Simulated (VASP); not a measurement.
# TlF (I4/mmm) in VASP: a series of runs, part 2 of 2

VASP 6.6.1.

### 4 Single point, PBEsol ((1 1 0) slab, atoms relaxed)

Input file INCAR:

```
SYSTEM = TlF
PREC = Accurate ; ENCUT = 520
EDIFF = 1E-7 ; ISMEAR = 0
SIGMA = 0.05 ; LREAL = .False.
LASPH = .True. ; NELM = 100
ALGO = Fast ; ISIF = 2
LWAVE = .False. ; LCHARG = .False.
LDIPOL = .True. ; IDIPOL = 3
DIPOL = 0.5 0.5 0.500 ; GGA = PS
NBANDS = 50
```

Input file KPOINTS:

```
Automatic mesh
0
Gamma
  7 7 1
  0 0 0
```

Input file POSCAR:

```
TlF
1.0
    3.9090840725      0.0000000000      0.0000000000
    0.0074575072      3.9090769590      0.0000000000
    0.0000000000      0.0000000000     23.2845059107
Tl F
4 4
Direct
    0.5000000000      0.5000000000      0.3117839023
    0.0000000000      0.0000000000      0.4378049591
    0.5000000000      0.5000000000      0.5621948175
    0.0000000000      0.0000000000      0.6882163193
    0.0000000000      0.0000000000      0.3340560876
    0.5000000000      0.5000000000      0.4151226004
    0.0000000000      0.0000000000      0.5848775932
    0.5000000000      0.5000000000      0.6659437205
```

Potentials or basis: VASP PAW PBE potentials, release 64 (Tl_d, F).

Launch:

```console
$ cat potpaw_PBE.64/Tl_d/POTCAR potpaw_PBE.64/F/POTCAR > POTCAR
$ mpirun -np 1 vasp_std > vasp.out
```

OUTCAR:

```text
SYSTEM = TlF
   PREC = Accurate
   ENCUT = 520
   EDIFF = 1E-7
   ISMEAR = 0
   LREAL = .False.
   LASPH = .True.
   NELM = 100
   ISIF = 2
   GGA = PS

 ion  position               nearest neighbor table
   1  0.500  0.500  0.312-   6 2.41   5 2.81   5 2.81   5 2.81   5 2.81   2 4.03   2 4.03   2 4.03
                             2 4.03
   2  0.000  0.000  0.438-   5 2.42   6 2.81   6 2.81   6 2.82   6 2.82   3 4.00   3 4.00   3 4.01
                             3 4.01   1 4.03   1 4.03   1 4.03   1 4.03
   3  0.500  0.500  0.562-   8 2.42   7 2.81   7 2.81   7 2.82   7 2.82   2 4.00   2 4.00   2 4.01
                             2 4.01   4 4.03   4 4.03   4 4.03   4 4.03
   4  0.000  0.000  0.688-   7 2.41   8 2.81   8 2.81   8 2.81   8 2.81   3 4.03   3 4.03   3 4.03
                             3 4.03
   5  0.000  0.000  0.334-   2 2.42   1 2.81   1 2.81   1 2.81   1 2.81
   6  0.500  0.500  0.415-   1 2.41   2 2.81   2 2.81   2 2.82   2 2.82
   7  0.000  0.000  0.585-   4 2.41   3 2.81   3 2.81   3 2.82   3 2.82
   8  0.500  0.500  0.666-   3 2.42   4 2.81   4 2.81   4 2.81   4 2.81

  LATTYP: Found a base centered orthorhombic cell.
 ALAT       =     5.5230039405
 B/A-ratio  =     1.0019095609
 C/A-ratio  =     4.2159133257

  Lattice vectors:

 A1 = (  -0.0074575072,  -3.9090769590,   0.0000000000)
 A2 = (   3.9090840725,   0.0000000000,   0.0000000000)
 A3 = (   0.0000000000,   0.0000000000,  23.2845059107)

Analysis of symmetry for initial positions (statically):
=====================================================================
 Subroutine PRICEL returns:
 Original cell was already a primitive cell.

 Routine SETGRP: Setting up the symmetry group for a
 base centered orthorhombic supercell.

 Subroutine GETGRP returns: Found  8 space group operations
 (whereof  4 operations were pure point group operations)
 out of a pool of  8 trial point group operations.

The static configuration has the point symmetry C_2v.
 The point group associated with its full space group is D_2h.

Analysis of symmetry for dynamics (positions and initial velocities):
[... 149 lines left out ...]
  energy-cutoff  :      520.00
  volume of cell :      355.81
 maximum number of plane-waves:      9622
 NGX is ok and might be reduce to    30
   NGX = 15   NGY = 15   NGZ = 87

 dipolmoment           0.000000      0.000000     -0.000000 electrons x Angstroem

 number of electron      79.9999984 magnetization

 dipolmoment           0.000000      0.000000      0.000141 electrons x Angstroem

 Free energy of the ion-electron system (eV)
  ---------------------------------------------------
  ext. energy  EPLUGINS =         0.00000000
  ---------------------------------------------------
  free energy    TOTEN  =       -31.40501084 eV

  energy without entropy =      -31.40501084  energy(sigma->0) =      -31.40501084

 E-fermi :  -2.0052     XC(G=0):  -5.0954

 val. band max:       -2.2212639066   @ k =   0.4286   0.0000   0.0000
 cond. band min:       0.9264659210   @ k =   0.4286   0.0000   0.0000
 fundamental gap:      3.1477298276
 Fermi energy:        -2.0052257637

 k-point     1 :       0.0000    0.0000    0.0000
  band No.  band energies     occupation
      1     -22.6937      2.00000
      2     -22.6893      2.00000
      3     -22.5132      2.00000
      4     -22.5119      2.00000
      5     -11.1462      2.00000
      6     -11.1095      2.00000
[... 837 lines left out ...]
     49       4.9032      0.00000
     50       4.9422      0.00000

------------------------ aborting loop because EDIFF is reached ----------------------------------------

 vacuum level on the upper side and lower side of the slab       (xc-potential included)        -0.070        -0.072

  FORCE on cell =-STRESS in cart. coord.  units (eV):
  Direction    XX          YY          ZZ          XY          YZ          ZX
  --------------------------------------------------------------------------------------
  -------------------------------------------------------------------------------------
  Total       -2.8265417     -2.8264620     -0.0959558     -0.0208787      0.0000000      0.0000000
  in kB      -12.7276937    -12.7273349     -0.4320813     -0.0940153      0.0000000      0.0000000
  external PRESSURE =      -8.6290366 kB  Pullay stress =       0.0000000 kB

 VOLUME and BASIS-vectors are now :
 -----------------------------------------------------------------------------
  energy-cutoff  :      520.00
  volume of cell :      355.81
      direct lattice vectors                 reciprocal lattice vectors
     3.909084072  0.000000000  0.000000000     0.255814401 -0.000488028  0.000000000
     0.007457507  3.909076959  0.000000000     0.000000000  0.255814866  0.000000000
     0.000000000  0.000000000 23.284505911     0.000000000  0.000000000  0.042947014

 POSITION                                       TOTAL-FORCE (eV/Angst)
 -----------------------------------------------------------------------------------
      1.95827      1.95454      7.25973         0.000000      0.000000     -0.017745
      0.00000      0.00000     10.19407        -0.000000      0.000000      0.017507
      1.95827      1.95454     13.09043        -0.000000      0.000000     -0.017507
      0.00000      0.00000     16.02478         0.000000      0.000000      0.017745
      0.00000      0.00000      7.77833         0.000000      0.000000     -0.012287
      1.95827      1.95454      9.66592        -0.000000      0.000000      0.014513
      0.00000      0.00000     13.61859        -0.000000      0.000000     -0.014513
      1.95827      1.95454     15.50617         0.000000      0.000000      0.012287
 -----------------------------------------------------------------------------------
    total drift:                               -0.000000      0.000000      0.036913

  FREE ENERGIE OF THE ION-ELECTRON SYSTEM (eV)
  ---------------------------------------------------
  free  energy   TOTEN  =       -31.4050108376 eV

  energy  without entropy=      -31.4050108376  energy(sigma->0) =      -31.40501084

 vacuum level on the upper side and lower side of the slab         3.527         3.526
```

OSZICAR:

```text
N       E                     dE             d eps       ncg     rms          rms(c)
DAV:   1     0.581673080416E+03    0.58167E+03   -0.39166E+04  1712   0.137E+03
DAV:   2     0.219052357892E+02   -0.55977E+03   -0.53655E+03  1892   0.320E+02
DAV:   3    -0.347569504186E+02   -0.56662E+02   -0.55859E+02  1764   0.865E+01
[... 16 lines left out ...]
RMM:  20    -0.314050068804E+02   -0.26133E-04   -0.36218E-06  1591   0.312E-03    0.726E-04
RMM:  21    -0.314050091719E+02   -0.22915E-05   -0.22368E-07  1348   0.126E-03    0.239E-04
RMM:  22    -0.314050107118E+02   -0.15398E-05   -0.16407E-07  1197   0.748E-04    0.179E-04
RMM:  23    -0.314050108163E+02   -0.10448E-06   -0.18123E-08   838   0.387E-04    0.382E-05
RMM:  24    -0.314050108376E+02   -0.21313E-07   -0.70489E-09   760   0.317E-04
   1 F= -.31405011E+02 E0= -.31405011E+02  d E =-.179647E-10
```

Wall time 5.7 min (1 thread of Intel Xeon Platinum 8488C (Sapphire Rapids), shared host); peak memory 0.53 GiB.

Results:

- Free energy: -31.4050 eV
- Largest force: 0.018 eV/Å
- Band gap on the k mesh: 3.15 eV, direct

Forces in eV/Å, atoms in the order of the input:
```
Tl   0.000  0.000 -0.018
Tl   0.000  0.000  0.018
Tl   0.000  0.000 -0.018
Tl   0.000  0.000  0.018
F    0.000  0.000 -0.012
F    0.000  0.000  0.015
F    0.000  0.000 -0.015
F    0.000  0.000  0.012
```

Caveat: the PAW data sets were made with another functional, which shifts forces and pressure a little; spin-orbit coupling is left out, which as a rule narrows the gap of such compounds by several tenths of an eV.

### 5 Overview

| task | cell | k mesh | cutoff (eV) | smearing | dipole correction | gap on the mesh (eV) | pressure (GPa) |
| --- | --- | --- | --- | --- | --- | --- | --- |
| single point | I4/mmm, 21.1 Å³/atom | 10 × 10 × 10 | 520 | gaussian 0.02 eV | no | 1.84 | -0.2 |
| relaxation of cell and atoms | relaxed | 10 × 10 × 10 | 600 | gaussian 0.02 eV | no | 1.82 | 0.0 |
| single point | (1 1 0) slab, atoms relaxed | 7 × 7 × 1 | 520 | gaussian 0.05 eV | yes | 3.15 | - |

Alike in all rows: level PBEsol; potentials or basis VASP PAW PBE potentials, release 64 (Tl_d, F); no spin polarisation.

Caveats: the PAW data sets were made with another functional, which shifts forces and pressure a little; spin-orbit coupling is left out, which as a rule narrows the gap of such compounds by several tenths of an eV.

Total energies depend on the potentials used, so only differences within one code and one set of settings carry meaning.
